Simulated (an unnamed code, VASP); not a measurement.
# PbI2 in two plane-wave programs

One calculation is typed for both programs; each brings its own data sets. How far apart do they land? The cell is taken from a series of runs on this material, whose earlier steps may have relaxed, scaled, displaced or heated it; both programs get it as it stands.

Program: the unnamed code. Level of theory: plane waves, with VASP 6.6.1 beside it; PBEsol. Results are calculated unless marked as measured.

**1. The starting structure**

It takes space group P-3m1 (No. 164, trigonal). The conventional cell has a = 4.547 Å, b = 4.547 Å, c = 7.058 Å, α = 90.00°, β = 90.00°, γ = 120.00°. Pb has 6 I at 3.22 Å nearest. Nearest to I lie 3 Pb at 3.22 Å. Farther neighbours and most contacts between anions are not listed.

**2. VASP: single point, PBEsol**

With cell and atoms fixed, the geometry can't cause a difference; cores, projectors, grids and the points listed under the comparison can.

Lines of VASP's logs that name or quote its potential files are left out.

INCAR reads:

```
SYSTEM = PbI2
  ALGO = Normal
  EDIFF = 1E-6
  ENCUT = 520
  GGA = PS
  ISIF = 2
  ISMEAR = 0
  LASPH = .TRUE.
  LCHARG = .FALSE.
  LREAL = .FALSE.
  LWAVE = .FALSE.
  NBANDS = 21
  NELM = 60
  PREC = Accurate
  SIGMA = 0.01
```

POSCAR reads:

```
PbI2
1.0
    4.5468475637      0.0000000000      0.0000000000
   -2.2734237819      3.9376854973      0.0000000000
    0.0000000000      0.0000000000      7.0578070174
Pb I
1 2
Direct
    0.0000000000      0.0000000000      0.0000000000
    0.6666666667      0.3333333333      0.7365326306
    0.3333333333      0.6666666667      0.2634673694
```

KPOINTS reads:

```
k-points
0
G
  6 6 3
  0 0 0
```

The projector-augmented-wave data sets are Pb_d and I (PBE family, release 64).

On the command line:

```sh
$ mpirun -np 1 vasp_std > vasp.out
```

Numbers of over 12 decimals in the logs are rounded to 6 here.

Output:

```text
[banner, memory and clock lines left out]
POSCAR found type information on POSCAR PbI
 POSCAR found :  2 types and       3 ions
|                                                                             |
|                                                                             |
|     You enforced a specific xc type in the INCAR file but a different       |
|     [... a line on the potential file left out ...]
|     I HOPE YOU KNOW WHAT YOU ARE DOING!                                     |
|                                                                             |

 LDA part: xc-table for (Slater+PW92), standard interpolation
 POSCAR, INCAR and KPOINTS ok, starting setup
 FFT: planning ... GRIDC
 FFT: planning ... GRID_SOFT
 FFT: planning ... GRID
 WAVECAR not read
 entering main loop
N       E                     dE             d eps       ncg     rms          rms(c)
DAV:   1     0.228746584378E+03    0.22875E+03   -0.11704E+04   714   0.117E+03
DAV:   2     0.131269754173E+02   -0.21562E+03   -0.20645E+03   768   0.291E+02
DAV:   3    -0.862499732778E+01   -0.21752E+02   -0.21437E+02   930   0.101E+02
DAV:   4    -0.947691313373E+01   -0.85192E+00   -0.85104E+00   971   0.229E+01
DAV:   5    -0.949930311230E+01   -0.22390E-01   -0.22389E-01   974   0.331E+00    0.366E+00
DAV:   6    -0.934432287433E+01    0.15498E+00   -0.36240E-01   966   0.417E+00    0.240E+00
DAV:   7    -0.933748795474E+01    0.68349E-02   -0.14334E-01   961   0.187E+00    0.938E-01
DAV:   8    -0.933764068967E+01   -0.15273E-03   -0.18661E-02   858   0.118E+00    0.202E-01
DAV:   9    -0.933770671344E+01   -0.66024E-04   -0.19752E-03   868   0.330E-01    0.862E-02
DAV:  10    -0.933775644186E+01   -0.49728E-04   -0.22648E-04   829   0.117E-01    0.215E-02
DAV:  11    -0.933776495488E+01   -0.85130E-05   -0.33227E-05   930   0.321E-02    0.135E-02
DAV:  12    -0.933776444194E+01    0.51294E-06   -0.68303E-06   832   0.170E-02
   1 F= -.93377644E+01 E0= -.93377644E+01  d E =-.110348E-11
```

Hardware: 1 MPI rank of an x86-64 processor (model not recorded), shared host.

Parts of OUTCAR (step 2):

```text
 ion  position               nearest neighbor table
   1  0.000  0.000  0.000-   2 3.22   3 3.22   2 3.22   3 3.22   2 3.22   3 3.22
   2  0.667  0.333  0.737-   1 3.22   1 3.22   1 3.22
   3  0.333  0.667  0.263-   1 3.22   1 3.22   1 3.22

----------------------------------------------------------------------------------------

  volume of cell :     126.3634

  direct lattice vectors                    reciprocal lattice vectors
     4.546847564  0.000000000  0.000000000     0.219932599  0.126978145  0.000000000
    -2.273423782  3.937685497  0.000000000     0.000000000  0.253956290  0.000000000
     0.000000000  0.000000000  7.057807017     0.000000000  0.000000000  0.141687070

 Following reciprocal coordinates:
            Coordinates               Weight
  0.000000  0.000000  0.000000      1.000000
  0.166667 -0.000000  0.000000      6.000000
  0.333333 -0.000000  0.000000      6.000000
  0.500000 -0.000000  0.000000      3.000000
  0.166667  0.166667  0.000000      6.000000
  0.333333  0.166667  0.000000     12.000000
  0.333333  0.333333  0.000000      2.000000
  0.000000  0.000000  0.333333      2.000000
  0.166667 -0.000000  0.333333      6.000000
  0.000000  0.166667  0.333333      6.000000
  0.333333 -0.000000  0.333333      6.000000
  0.000000  0.333333  0.333333      6.000000
  0.500000 -0.000000  0.333333      6.000000
  0.166667  0.166667  0.333333     12.000000
  0.333333  0.166667  0.333333     12.000000
 -0.166667  0.500000  0.333333     12.000000
  0.333333  0.333333  0.333333      4.000000
   k-points           NKPTS =     17   k-points in BZ     NKDIM =     17   number of bands    NBANDS=     21
   number of dos      NEDOS =    301   number of ions     NIONS =      3
   total plane-waves  NPLWV =  69984
   dimension x,y,z NGX =    36 NGY =   36 NGZ =   54
   dimension x,y,z NGXF=    72 NGYF=   72 NGZF=  108
   ions per type =               1   2
   NGX,Y,Z   is equivalent  to a cutoff of  13.16, 13.16, 12.72 a.u.
[...]
4     -13.5286      2.00000
      5     -13.5286      2.00000
      6      -9.6522      2.00000
      7      -9.1698      2.00000
      8      -4.3178      2.00000
      9       0.7008      2.00000
     10       1.3731      2.00000
     11       1.3731      2.00000
     12       1.7165      2.00000
     13       1.7165      2.00000
     14       2.3426      2.00000
     15       4.6830      0.00000
     16       5.6682      0.00000
     17       5.6682      0.00000
     18       8.8339      0.00000
     19       9.8456      0.00000
     20       9.8654      0.00000
     21       9.8654      0.00000

 k-point     9 :       0.1667   -0.0000    0.3333
  band No.  band energies     occupation
      1     -13.5633      2.00000
      2     -13.5495      2.00000
      3     -13.5342      2.00000
      4     -13.5300      2.00000
      5     -13.5268      2.00000
      6      -9.5332      2.00000
      7      -9.0967      2.00000
      8      -4.4449      2.00000
      9       0.3277      2.00000
     10       0.8502      2.00000
     11       1.0587      2.00000
     12       1.4969      2.00000
     13       1.7450      2.00000
     14       2.3906      2.00000
     15       5.1417      0.00000
     16       5.8712      0.00000
     17       6.0034      0.00000
     18       8.5378      0.00000
     19       9.4553      0.00000
     20      10.1146      0.00000
     21      10.4604      0.00000

 k-point    10 :       0.0000    0.1667    0.3333
  band No.  band energies     occupation
      1     -13.5633      2.00000
      2     -13.5495      2.00000
      3     -13.5342      2.00000
      4     -13.5300      2.00000
      5     -13.5268      2.00000
      6      -9.5333      2.00000
      7      -9.0958      2.00000
      8      -4.4563      2.00000
      9       0.6239      2.00000
     10       0.8421      2.00000
     11       1.1791      2.00000
     12       1.2592      2.00000
     13       1.5758      2.00000
     14       2.1645      2.00000
     15       5.4186      0.00000
     16       6.0042      0.00000
     17       6.0431      0.00000
     18       8.9107      0.00000
     19       9.3594      0.00000
     20       9.6819      0.00000
     21      10.1043      0.00000

 k-point    11 :       0.3333   -0.0000    0.3333
  band No.  band energies     occupation
      1     -13.5857      2.00000
      2     -13.5463      2.00000
      3     -13.5361      2.00000
      4     -13.5241      2.00000
      5     -13.5201      2.00000
      6      -9.2480      2.00000
      7      -8.9621      2.00000
      8      -4.7607      2.00000
      9      -0.5844      2.00000
     10       0.4182      2.00000
     11       0.6836      2.00000
     12       1.5749      2.00000
     13       1.5887      2.00000
     14       2.0615      2.00000
     15       5.3941      0.00000
     16       6.1987      0.00000
     17       6.2817      0.00000
     18       7.9472      0.00000
     19      10.2048      0.00000
     20      10.8259      0.00000
     21      11.0435      0.00000

------------------------ aborting loop because EDIFF is reached ----------------------------------------

  FORCE on cell =-STRESS in cart. coord.  units (eV):
  Direction    XX          YY          ZZ          XY          YZ          ZX
  --------------------------------------------------------------------------------------
  augment    48.29320    48.29322    48.46297     0.00002    -0.00000     0.00000
  -------------------------------------------------------------------------------------
  Total       -0.0304047     -0.0304047     -0.0087893      0.0000000     -0.0000000      0.0000000
  in kB       -0.3855056     -0.3855056     -0.1114412      0.0000000     -0.0000000      0.0000000
  external PRESSURE =      -0.2941508 kB  Pullay stress =       0.0000000 kB

 VOLUME and BASIS-vectors are now :
 -----------------------------------------------------------------------------
  energy-cutoff  :      520.00
  volume of cell :      126.36
      direct lattice vectors                 reciprocal lattice vectors
     4.546847564  0.000000000  0.000000000     0.219932599  0.126978145  0.000000000
    -2.273423782  3.937685497  0.000000000     0.000000000  0.253956290  0.000000000
     0.000000000  0.000000000  7.057807017     0.000000000  0.000000000  0.141687070

 POSITION                                       TOTAL-FORCE (eV/Angst)
 -----------------------------------------------------------------------------------
      0.00000      0.00000      0.00000         0.000000      0.000000      0.000000
      2.27342      1.31256      5.19831         0.000000      0.000000      0.000447
     -0.00000      2.62512      1.85950        -0.000000     -0.000000     -0.000447
 -----------------------------------------------------------------------------------
    total drift:                                0.000000      0.000000      0.000000

  FREE ENERGIE OF THE ION-ELECTRON SYSTEM (eV)
  ---------------------------------------------------
  free  energy   TOTEN  =        -9.3377644419 eV

  energy  without entropy=       -9.3377644419  energy(sigma->0) =       -9.33776444

[... 6 further parts left out ...]
```

The run ends at a pressure of -0.03 GPa, with forces up to 4.5e-4 eV/Å.

**3. The unnamed code: single point, PBEsol**

The unnamed code runs on its PAW soft_1 files.

The same cell, functional and mesh now go to the unnamed code, which takes its cutoff from its data sets.

input.yaml reads:

```yaml
crystal:
  lattice:
    - [4.5468475637, 0.0, 0.0]
    - [-2.2734237819, 3.9376854973, 0.0]
    - [0.0, 0.0, 7.0578070174]
  atoms:
    - { symbol: Pb, position: [0.0, 0.0, 0.0] }
    - { symbol: I, position: [0.6666666667, 0.3333333333, 0.7365326306] }
    - { symbol: I, position: [0.3333333333, 0.6666666667, 0.2634673694] }
kpoints:
  mp_grid: { grid: [6, 6, 3] }
  band_path:
    path:
      - [[0.0, 0.0, 0.0], [0.5, 0.0, 0.0], [0.33333333, 0.33333333, 0.0], [0.0, 0.0, 0.0], [0.0, 0.0, 0.5], [0.5, 0.0, 0.5], [0.33333333, 0.33333333, 0.5], [0.0, 0.0, 0.5]]
      - [[0.5, 0.0, 0.5], [0.5, 0.0, 0.0]]
      - [[0.33333333, 0.33333333, 0.0], [0.33333333, 0.33333333, 0.5]]
    npoints: 6
scf:
  occupations: { method: fixed }
  n_extra_bands: 7
hamiltonian:
  xc: pbesol
  pseudopotentials: { kind: paw, paw: { folder: soft_1 }, xc_functional: pbe }
output:
  optics:
    e_range: [0, 14]
    de: 0.025
    sigma: 0.1
    nscf_kmesh: { grid: [9, 9, 5] }
    kdotp_interpolation: "on"
    bands: { spectra_wanted_up_to: 14 }
  write_bands: true
```

On the command line:

```sh
$ dft run input.yaml --threads 4 --pin off --max-ram 8192MiB --backend cpu --events-out ev --progress --plain --runs-dir out
```

Output:

```text
scf.n_extra_bands = 7 over 24 filled bands (N_el = 48.0): the run solves 31 bands
Engine: dft, x86_64-unknown-linux-gnu
Pseudopotentials: kind: paw
Pseudopotential: Pb, paw, valence charge 14, recommended cutoff 420 eV (normal), soft_1/Pb.paw
Pseudopotential: I, paw, valence charge 17, recommended cutoff 420 eV (normal), soft_1/I.paw
Functional definition: PBEsol
  exchange = pbesol_x
  correlation = pbesol_c
Crystal: 3 atoms, lattice volume = 126.363 Å³
Basis set: ecut = 420 eV, 2465 PW (Γ)
Bands: 31, of which v1, the nominal top of the filled ones, is band 24 counted from 1 (23 counted from 0)
Symmetry: 12 space group operations
Space group: P-3m1 (ITA 164), of the structure as read, at distance tolerance 5.0e-5 Å
k-points: 17 of 108
Non-local potential: Pb, projectors of the file, l = 0: 2, l = 1: 2, l = 2: 2, l = 3: 1
Non-local potential: I, projectors of the file, l = 0: 2, l = 1: 2, l = 2: 2, l = 3: 1
PAW form: soft (Blöchl's): semilocal exchange-correlation on the pseudo side does not see the compensation charge
PAW frozen core: Pb, regenerated for the run's functional, and the local potential with it (the file was generated under x = pbe(κ = 0.804, μ = 0.219515), c = pbe(β = 0.066725))
PAW frozen core: I, regenerated for the run's functional, and the local potential with it (the file was generated under x = pbe(κ = 0.804, μ = 0.219515), c = pbe(β = 0.066725))
PAW one-centre angular grid: Pb, 590 points (default); XC on 64 Gauss nodes
PAW one-centre angular grid: I, 590 points (default); XC on 64 Gauss nodes
Initial density: superposition of atomic densities (chi_scale 0.1, normalization cell, long waves kept (reshape's long-wave potential 0.06 eV rms))
Initial wavefunctions: pseudopotential atomic-orbital guess
Functional: x = pbesol(κ = 0.804, μ = 0.123457), c = pbesol(β = 0.046)
SCF iter   1: F=—  HF=-26623.821156 eV  |F-HF|=—  |Δ(HF+E_count)|=         —  Δρ=1.20e-2  dr2=2.99e-1  ethr=3.10e-3  ⟨swp⟩=5.4  Hψ=1964  notcnv=0  defer=76
preconditioner: auto → Resta (q_TF=auto, 2.322 Å⁻¹)  ε∞=2.5  [insulator: Δε(μ)=2.162 eV  Ē_g=14.480 eV  n_scr=22 (ndim 8)  ℏωp=17.5 eV  f_vac=0.101  ε∞_Penn≈2.5]
SCF iter   2: F=—  HF=-26623.764838 eV  |F-HF|=—  |Δ(HF+E_count)|=   5.63e-2  Δρ=5.82e-3  dr2=3.62e-2  ethr=6.22e-4  ⟨swp⟩=3.2  Hψ=954  notcnv=0  defer=82
SCF iter   3: F=—  HF=-26623.772338 eV  |F-HF|=—  |Δ(HF+E_count)|=   7.50e-3  Δρ=2.74e-3  dr2=8.20e-3  ethr=7.54e-5  ⟨swp⟩=2.0  Hψ=518  notcnv=0  defer=83
SCF iter   4: F=—  HF=-26623.775243 eV  |F-HF|=—  |Δ(HF+E_count)|=   2.90e-3  Δρ=2.73e-4  dr2=1.02e-4  ethr=1.71e-5  ⟨swp⟩=2.9  Hψ=700  notcnv=0  defer=83
SCF iter   5: F=—  HF=-26623.775347 eV  |F-HF|=—  |Δ(HF+E_count)|=   1.04e-4  Δρ=1.01e-4  dr2=1.40e-5  ethr=2.12e-7  ⟨swp⟩=2.0  Hψ=720  notcnv=0  defer=83
SCF iter   6: F=—  HF=-26623.775381 eV  |F-HF|=—  |Δ(HF+E_count)|=   3.37e-5  Δρ=2.10e-5  dr2=7.22e-7  ethr=2.91e-8  ⟨swp⟩=3.0  Hψ=903  notcnv=0  defer=83
SCF iter   7: F=—  HF=-26623.775380 eV  |F-HF|=—  |Δ(HF+E_count)|=   1.55e-6  Δρ=5.12e-6  dr2=6.06e-8  ethr=1.50e-9  ⟨swp⟩=2.0  Hψ=660  notcnv=0  defer=83
SCF iter   8: F=—  HF=-26623.775380 eV  |F-HF|=—  |Δ(HF+E_count)|=   1.94e-7  Δρ=1.65e-6  dr2=3.76e-9  ethr=1.26e-10  ⟨swp⟩=2.9  Hψ=936  notcnv=0  defer=83
SCF iter   9: F=—  HF=-26623.775380 eV  |F-HF|=—  |Δ(HF+E_count)|=   8.86e-9  Δρ=5.23e-7  dr2=5.23e-10  ethr=7.83e-12  ⟨swp⟩=2.0  Hψ=890  notcnv=0  defer=83
SCF iter  10: F=—  HF=-26623.775380 eV  |F-HF|=—  |Δ(HF+E_count)|=  4.87e-10  Δρ=1.60e-7  dr2=5.51e-11  ethr=1.09e-12  ⟨swp⟩=2.0  Hψ=890  notcnv=0  defer=83
SCF iter  11: F=—  HF=-26623.775380 eV  |F-HF|=—  |Δ(HF+E_count)|=  8.37e-11  Δρ=6.92e-8  dr2=1.30e-11  ethr=1.00e-12  ⟨swp⟩=14.4  Hψ=3111  notcnv=0
SCF iter  12: F=-26623.775380 eV  HF=-26623.775380 eV  |F-HF|=1.09e-11  |Δ(HF+E_count)|=  1.09e-11  Δρ=1.37e-8  dr2=2.95e-13  ethr=1.00e-12  ⟨swp⟩=2.9  Hψ=1045  notcnv=0
SCF 1 converged in 12 iterations: F = -26623.775380 eV  dr2 = 2.95e-13
  greatest PAW one-centre occupation: 0.999 electrons in one spin orbital (limit 2), on the I atom at site 2 (counted from 0), in its partial waves of l = 2
NSCF: frozen V_eff on 57 k-points
NSCF: frozen V_eff on 50 k-points
[...]
output.optics: what the bands over the 61 summed would add to eps1, eps2 and the energy-loss function is held between a lower and an upper bound (8 Lanczos steps). eps1, eps2 and their loss function (loss_summed_bands) are given on every row as the summed bands alone make them. Along an axis, on a row where the two bounds hold the loss function to about 1 % of the greater of itself and 0.5 % of |1/eps|, its cell (loss_completed) is given, with the completed eps1 and eps2 that it is formed of (a cell that is left empty reads nan in the table and null in the record). The two bounds hold it so along every axis on all 561 rows up to 14.000 eV. [rest of the remark cut]
SCF converged after 12 iterations
Free energy (F): -26623.775380 eV
Harris-Foulkes:  -26623.775380 eV  (|F-HF|=1.09e-11)
Internal energy: -26623.775380 eV  (E = F + TS)
E sigma→0 (E₀):  -26623.775380 eV
Fermi energy:    4.947794 eV
--- Per-component energies (eV) ---
  E_band       = -874.993762
  E_kinetic    = 609.895782
  E_local      = -5856.301742  (includes V_loc(G=0)·N_el)
  E_nonlocal   = 541.687756
  E_hartree    = 2555.875869
  E_xc         = -419.097021
  E_vxc        = -360.217850  (∫ρ·V_xc dr)
  E_paw        = -19646.627840  (= ΣΔE_a)
  E_vpaw       = -921.804479  (= ΣTr[D̂ρ^β])
  E_aug_tail   = -0.004962  (compensation charges beyond the density's cutoff)
  E_ewald      = -4410.089663
  E_core_change = 0.886442  (= ΣΔE_core)
  E_smearing   = -0.000000  (= −TS)
  E_closure    = 0.000000  (closes the sum)
  Σ components = -26623.775380   (vs F -26623.775380, Δ=0.00e0)
--- Band table (eV; the first three rows and the last of 17) ---
  k-point 0: bands = [... 20 lower, 4.0350, 4.1416, 4.1416, 4.2863, 7.4343, 8.3637, 8.3637, 11.2550, ... 3 higher]
  k-point 1: bands = [... 20 lower, 3.9319, 4.2744, 4.2744, 4.9003, 7.2483, 8.2344, 8.2344, 11.4026, ... 3 higher]
  k-point 2: bands = [... 20 lower, 3.5999, 4.3156, 4.3724, 4.8110, 7.7991, 8.2537, 8.5331, 11.3434, ... 3 higher]
  k-point 16: bands = [... 20 lower, 2.4302, 4.0569, 4.0569, 4.7925, 8.5619, 8.5619, 9.2865, 11.7642, ... 3 higher]
```

Run time: 15 s. Hardware: 4 threads of AMD EPYC 9R45 (Zen 5), shared host; peak memory 1.6 GiB.

Reading the cycles: dr2 is the Hartree energy of the density residual (eV), the measure of convergence; HF is the Harris–Foulkes estimate of the energy, which meets the free energy F at convergence.

**4. Side by side**

Known differences besides the potentials themselves: fixed occupations in the unnamed code, narrow Gaussian smearing in VASP; the data sets hold 48 valence electrons in the unnamed code (on its PAW soft_1 files) and 28 in VASP; the cutoff is 420 eV in the unnamed code and 520 eV in VASP; the unnamed code makes its cores anew for this functional, VASP keeps those of its PBE data sets. Total energies have different zeros and are not compared.

Compared:

| quantity | unnamed code | VASP | difference |
| --- | --- | --- | --- |
| gap on the k mesh (eV) | 2.301 | 2.292 | +0.008 |

A gap on the mesh is an upper bound, since the band edges may lie between its points; neither run holds spin-orbit coupling, which can move the band edges of a compound of Pb.

**5. What came out**

```json
{
 "difference in gap on the k mesh (single point, PBEsol)": "0.0081 eV"
}
```

**Reading.** The difference in gap on the k mesh is 0.0081 eV (single point, PBEsol), within the 0.08 eV picked in this series as the mark of a large difference. The data sets hold unlike numbers of valence electrons (48 in the unnamed code and 28 in VASP), so part of the differences may come from the potentials. Such differences can come from data sets, numerical settings and the points named under the comparisons, not from the functional's error against experiment.

[Lines on the potential files, build, host, timing and source positions are cut from VASP's logs without a mark.]

[Logs are printed without paths, hosts, clocks, repeated set-up lines and the standing remarks that a program may print on its own settings, such as how far it seeks lower states.]

[Hosts, paths, dates, database ids (printed as entryN), source tags and the programs' standing remarks are cut or masked in the printed files.]

[VASP runs that did not converge can be left out without a line of their own.]
